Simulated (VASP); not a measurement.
# Li3Ag in VASP: work function with PBE

Aim: the work function of Li3Ag with PBE.

All numbers are computed with VASP 6.6.1; they aren't measurements. Logs are shortened: lines on timing, memory, paths and dates and some standing lists are left out, and cuts for length are marked.

**1. The cell of the first run**

The cell holds a slab with vacuum, 12 atoms: a = 4.218 Å, b = 4.218 Å, c = 24.171 Å, α = 90.00°, β = 90.00°, γ = 90.00°.

**2. Work function, PBE (the (0 0 1) slab of Li3Ag, cut from the database cell, not relaxed)**

Input file INCAR:

```
SYSTEM = Li3Ag
PREC = Accurate
ENCUT = 520
EDIFF = 1E-7
ISMEAR = 0
SIGMA = 0.05
LREAL = .False.
LASPH = .True.
NELM = 100
ALGO = Normal
ISIF = 2
LWAVE = .False.
LCHARG = .True.
LDIPOL = .True.
IDIPOL = 3
DIPOL = 0.5 0.5 0.500
GGA = PE
LELF = .True.
LVHAR = .True.
LVACPOTAV = .True.
```

Input file KPOINTS:

```
Automatic mesh
0
Gamma
  6 6 1
  0 0 0
```

Input file POSCAR:

```
Li3Ag
1.0
    4.2182491000      0.0000000000      0.0000000000
    0.0000000000      4.2182491000      0.0000000000
    0.0000000000      0.0000000000     24.1714603250
Li Ag
9 3
Direct
    0.0000000000      0.5000000000      0.3102832803
    0.5000000000      0.0000000000      0.3102832803
    0.0000000000      0.0000000000      0.3861699682
    0.5000000000      0.0000000000      0.4620566561
    0.0000000000      0.5000000000      0.4620566561
    0.5000000000      0.5000000000      0.5379433439
    0.0000000000      0.5000000000      0.6138300318
    0.5000000000      0.0000000000      0.6138300318
    0.0000000000      0.0000000000      0.6897167197
    0.5000000000      0.5000000000      0.3861699682
    0.0000000000      0.0000000000      0.5379433439
    0.5000000000      0.5000000000      0.6897167197
```

Potentials or basis: VASP PAW PBE potentials, release 64 (Li_sv, Ag).

Launch:

```console
$ cat potpaw_PBE.64/Li_sv/POTCAR potpaw_PBE.64/Ag/POTCAR > POTCAR
$ mpirun -np 1 vasp_std > vasp.out
```

OUTCAR:

```text
SYSTEM = Li3Ag
   PREC = Accurate
   ENCUT = 520
   EDIFF = 1E-7
   ISMEAR = 0
   LREAL = .False.
   LASPH = .True.
   NELM = 100
   ISIF = 2
   GGA = PE

 ion  position               nearest neighbor table
   1  0.000  0.500  0.310-  10 2.80  10 2.80
   2  0.500  0.000  0.310-  10 2.80  10 2.80
   3  0.000  0.000  0.386-  10 2.98  10 2.98  10 2.98  10 2.98
   4  0.500  0.000  0.462-  11 2.80  11 2.80  10 2.80  10 2.80
   5  0.000  0.500  0.462-  11 2.80  11 2.80  10 2.80  10 2.80
   6  0.500  0.500  0.538-  11 2.98  11 2.98  11 2.98  11 2.98
   7  0.000  0.500  0.614-  11 2.80  12 2.80  11 2.80  12 2.80
   8  0.500  0.000  0.614-  11 2.80  12 2.80  12 2.80  11 2.80
   9  0.000  0.000  0.690-  12 2.98  12 2.98  12 2.98  12 2.98
  10  0.500  0.500  0.386-   1 2.80   2 2.80   4 2.80   5 2.80   2 2.80   4 2.80   1 2.80   5 2.80
                             3 2.98   3 2.98   3 2.98   3 2.98
  11  0.000  0.000  0.538-   4 2.80   5 2.80   5 2.80   4 2.80   7 2.80   7 2.80   8 2.80   8 2.80
                             6 2.98   6 2.98   6 2.98   6 2.98
  12  0.500  0.500  0.690-   7 2.80   8 2.80   8 2.80   7 2.80   9 2.98   9 2.98   9 2.98   9 2.98

  LATTYP: Found a simple tetragonal cell.
 ALAT       =     4.2182491000
 C/A-ratio  =     5.7302116949

  Lattice vectors:

 A1 = (   4.2182491000,   0.0000000000,   0.0000000000)
 A2 = (   0.0000000000,   4.2182491000,   0.0000000000)
 A3 = (   0.0000000000,   0.0000000000,  24.1714603250)

Analysis of symmetry for initial positions (statically):
=====================================================================
 Subroutine PRICEL returns:
 Original cell was already a primitive cell.

 Routine SETGRP: Setting up the symmetry group for a
 simple tetragonal supercell.

 Subroutine GETGRP returns: Found  8 space group operations
 (whereof  8 operations were pure point group operations)
 out of a pool of 16 trial point group operations.

The static configuration has the point symmetry C_4v.

Analysis of symmetry for dynamics (positions and initial velocities):
=====================================================================
 Subroutine PRICEL returns:
 Original cell was already a primitive cell.

 Routine SETGRP: Setting up the symmetry group for a
 simple tetragonal supercell.

 Subroutine GETGRP returns: Found  8 space group operations
 (whereof  8 operations were pure point group operations)
 out of a pool of 16 trial point group operations.

The dynamic configuration has the point symmetry C_4v.

 Subroutine INISYM returns: Found  8 space group operations
 (whereof  8 operations are pure point group operations),
 and found     1 'primitive' translations

----------------------------------------------------------------------------------------

                                     Primitive cell

  volume of cell :     430.0979

  direct lattice vectors                    reciprocal lattice vectors
     4.218249100  0.000000000  0.000000000     0.237065184  0.000000000  0.000000000
     0.000000000  4.218249100  0.000000000     0.000000000  0.237065184  0.000000000
     0.000000000  0.000000000 24.171460325     0.000000000  0.000000000  0.041371104

  length of vectors
     4.218249100  4.218249100 24.171460325     0.237065184  0.237065184  0.041371104

  position of ions in fractional coordinates (direct lattice)
     0.000000000  0.500000000  0.310283280
     0.500000000  0.000000000  0.310283280
     0.000000000  0.000000000  0.386169968
     0.500000000  0.000000000  0.462056656
     0.000000000  0.500000000  0.462056656
     0.500000000  0.500000000  0.537943344
     0.000000000  0.500000000  0.613830032
     0.500000000  0.000000000  0.613830032
     0.000000000  0.000000000  0.689716720
     0.500000000  0.500000000  0.386169968
     0.000000000  0.000000000  0.537943344
     0.500000000  0.500000000  0.689716720

  ion indices of the primitive-cell ions
   primitive index   ion index
                 1           1
                 2           2
                 3           3
                 4           4
                 5           5
                 6           6
                 7           7
                 8           8
                 9           9
                10          10
                11          11
                12          12

----------------------------------------------------------------------------------------

 KPOINTS: Automatic mesh

Automatic generation of k-mesh.
 Grid dimensions read from file:
 generate k-points for:    6    6    1

 Generating k-lattice:

  Cartesian coordinates                     Fractional coordinates (reciprocal lattice)
     0.039510864  0.000000000  0.000000000     0.166666667  0.000000000  0.000000000
     0.000000000  0.039510864  0.000000000     0.000000000  0.166666667  0.000000000
     0.000000000  0.000000000  0.041371104     0.000000000  0.000000000  1.000000000

  Length of vectors
     0.039510864  0.039510864  0.041371104

  Shift w.r.t. Gamma in fractional coordinates (k-lattice)
     0.000000000  0.000000000  0.000000000

 Subroutine IBZKPT returns following result:
 ===========================================

 Found     10 irreducible k-points:

 Following reciprocal coordinates:
            Coordinates               Weight
  0.000000  0.000000  0.000000      1.000000
  0.166667  0.000000  0.000000      4.000000
  0.333333  0.000000  0.000000      4.000000
  0.500000  0.000000  0.000000      2.000000
  0.166667  0.166667  0.000000      4.000000
  0.333333  0.166667  0.000000      8.000000
  0.500000  0.166667  0.000000      4.000000
  0.333333  0.333333  0.000000      4.000000
  0.500000  0.333333  0.000000      4.000000
  0.500000  0.500000  0.000000      1.000000
   k-points           NKPTS =     10   k-points in BZ     NKDIM =     10   number of bands    NBANDS=     37
   number of dos      NEDOS =    301   number of ions     NIONS =     12
   total plane-waves  NPLWV = 184320
   dimension x,y,z NGX =    32 NGY =   32 NGZ =  180
   dimension x,y,z NGXF=    64 NGYF=   64 NGZF=  360
   ions per type =               9   3
   NGX,Y,Z   is equivalent  to a cutoff of  12.61, 12.61, 12.38 a.u.
   NGXF,Y,Z  is equivalent  to a cutoff of  25.22, 25.22, 24.76 a.u.
 SYSTEM =  Li3Ag
   PREC   = accura    normal or accurate (medium, high low for compatibility)
   ISTART =      0    job   : 0-new  1-cont  2-samecut
   ICHARG =      2    charge: 1-file 2-atom 10-const
   ISPIN  =      1    spin polarized calculation?
   LNONCOLLINEAR =      F non collinear calculations
   LSORBIT =      F    spin-orbit coupling
   LASPH  =      T    aspherical Exc in radial PAW
   ENCUT  =  520.0 eV  38.22 Ry    6.18 a.u.   7.84  7.84 44.94*2*pi/ulx,y,z
   NELM   =    100;   NELMIN=  2; NELMDL= -5     # of ELM steps
   EDIFF  = 0.1E-06   stopping-criterion for ELM
   LREAL  =      F    real-space projection
   EDIFFG = 0.1E-05   stopping-criterion for IOM
   NSW    =      0    number of steps for IOM
   IBRION =     -1    ionic relax: 0-MD 1-quasi-New 2-CG
   NFREE  =      0    steps in history (QN), initial steepest desc. (CG)
   ISIF   =      2    stress and relaxation
   ISYM   =      2    0-nonsym 1-usesym 2-fastsym
   POTIM  = 0.5000    time-step for ionic-motion
   TEBEG  =    0.0;   TEEND  =   0.0 temperature during run
   PSTRESS=    0.0 pullay stress
   NELECT =      60.0000    total number of electrons
   NUPDOWN=      -1.0000    fix difference up-down
   EMIN   =  10.00;   EMAX   =-10.00  energy-range for DOS
   EFERMI =   0.00;   METHOD = LEGACY
   ISMEAR =     0;   SIGMA  =   0.05  broadening in eV -4-tet -1-fermi 0-gaus
   EFERMI_NEDOS =   21; number of points for ismear=-14 and -15
   IALGO  =     38    algorithm
   IMIX   =      4    mixing-type and parameters
     AMIX     =   0.40;   BMIX     =  1.00
     AMIX_MAG =   1.60;   BMIX_MAG =  1.00
  volume/ion in A,a.u.               =      35.84       241.87
  Fermi-wavevector in a.u.,A,eV,Ry     =   0.849056  1.604482  9.808378  0.720895
  Thomas-Fermi vector in A             =   1.964816
   LORBIT       =      0    0 simple, 1 ext, 2 COOP (PROOUT), +10 PAW based schemes
   GGA     = PE    functional components
   LHFCALC =     F    Hartree Fock is set to
   AEXX    =    0.0000 exact exchange contribution
   IVDW    =     0    specifies the selected vdW correction
   LEPSILON=     F    determine dielectric tensor
   LRPA    =     F    only Hartree local field effects (RPA)
 non-spin polarized calculation
 Gauss-broadening in eV      SIGMA  =   0.05
  energy-cutoff  :      520.00
  volume of cell :      430.10
 maximum number of plane-waves:     11630
 NGX is ok and might be reduce to    32
   NGX = 15   NGY = 15   NGZ = 89

 dipolmoment           0.000000      0.000000     -0.069546 electrons x Angstroem

 number of electron      59.9999936 magnetization

 dipolmoment           0.000000      0.000000      0.034293 electrons x Angstroem

 Free energy of the ion-electron system (eV)
  ---------------------------------------------------
  ext. energy  EPLUGINS =         0.00000000
  ---------------------------------------------------
  free energy    TOTEN  =       -25.84757797 eV

  energy without entropy =      -25.84043545  energy(sigma->0) =      -25.84400671

 E-fermi :  -0.2571     XC(G=0):  -4.8043

 val. band max:       -0.3016506164   @ k =   0.3333   0.3333   0.0000
 cond. band min:      -0.2535799220   @ k =   0.5000   0.5000   0.0000
 fundamental gap:      0.0480706944
 Fermi energy:        -0.2571427956

 k-point     1 :       0.0000    0.0000    0.0000
  band No.  band energies     occupation
      1     -47.2960      2.00000
      2     -47.1737      2.00000
      3     -47.1574      2.00000
      4     -46.7306      2.00000
      5     -46.6074      2.00000
      6     -46.4542      2.00000
[... 29 lines left out ...]
     36       2.9521      0.00000
     37       3.0101      0.00000
[... 358 lines left out ...]
     36      -0.2457      0.74533
     37       1.6328      0.00000

------------------------ aborting loop because EDIFF is reached ----------------------------------------

  FORCE on cell =-STRESS in cart. coord.  units (eV):
  Direction    XX          YY          ZZ          XY          YZ          ZX
  --------------------------------------------------------------------------------------
  -------------------------------------------------------------------------------------
  Total       -0.5281926     -0.5281926      1.1017479      0.0000000      0.0000000      0.0000000
  in kB       -1.9675942     -1.9675942      4.1041714      0.0000000      0.0000000      0.0000000
  external PRESSURE =       0.0563277 kB  Pullay stress =       0.0000000 kB

 VOLUME and BASIS-vectors are now :
 -----------------------------------------------------------------------------
  energy-cutoff  :      520.00
  volume of cell :      430.10
      direct lattice vectors                 reciprocal lattice vectors
     4.218249100  0.000000000  0.000000000     0.237065184  0.000000000  0.000000000
     0.000000000  4.218249100  0.000000000     0.000000000  0.237065184  0.000000000
     0.000000000  0.000000000 24.171460325     0.000000000  0.000000000  0.041371104

 POSITION                                       TOTAL-FORCE (eV/Angst)
 -----------------------------------------------------------------------------------
      0.00000      2.10912      7.50000         0.000000      0.000000     -0.071463
      2.10912      0.00000      7.50000         0.000000      0.000000     -0.071463
      0.00000      0.00000      9.33429         0.000000      0.000000      0.148551
      2.10912      0.00000     11.16858         0.000000      0.000000     -0.017767
      0.00000      2.10912     11.16858         0.000000      0.000000     -0.017767
      2.10912      2.10912     13.00288         0.000000     -0.000000     -0.032404
      0.00000      2.10912     14.83717         0.000000      0.000000      0.017675
      2.10912      0.00000     14.83717         0.000000      0.000000      0.017675
      0.00000      0.00000     16.67146         0.000000      0.000000      0.410231
      2.10912      2.10912      9.33429        -0.000000     -0.000000     -0.115427
      0.00000      0.00000     13.00288         0.000000      0.000000      0.010610
      2.10912      2.10912     16.67146         0.000000      0.000000     -0.278451
 -----------------------------------------------------------------------------------
    total drift:                                0.000000      0.000000      0.000435

  FREE ENERGIE OF THE ION-ELECTRON SYSTEM (eV)
  ---------------------------------------------------
  free  energy   TOTEN  =       -25.8475779733 eV

  energy  without entropy=      -25.8404354522  energy(sigma->0) =      -25.84400671

 vacuum level on the upper side and lower side of the slab         3.348         2.999
```

Run time: 3.2 min. Hardware: 1 thread of AMD EPYC 9R45 (Zen 5), shared host; peak memory 0.45 GiB.

Results:

| Item | Value |
| --- | --- |
| Free energy | -25.8476 eV |
| Largest force | 0.410 eV/Å |
| Band gap on the k mesh | none (metal or under the smearing width) |
| Work function of the upper face | 3.61 eV |
| Work function of the lower face | 3.26 eV |

Forces on the atoms (eV/Å):
```
Li   0.000  0.000 -0.071
Li   0.000  0.000 -0.071
Li   0.000  0.000  0.149
Li   0.000  0.000 -0.018
Li   0.000  0.000 -0.018
Li   0.000  0.000 -0.032
Li   0.000  0.000  0.018
Li   0.000  0.000  0.018
Li   0.000  0.000  0.410
Ag   0.000  0.000 -0.115
Ag   0.000  0.000  0.011
Ag   0.000  0.000 -0.278
```

Caveat: the cutoff is under 1.25 times the usual one of these potentials, so pressure, stress and relaxed cells hold a basis-set (Pulay) error.
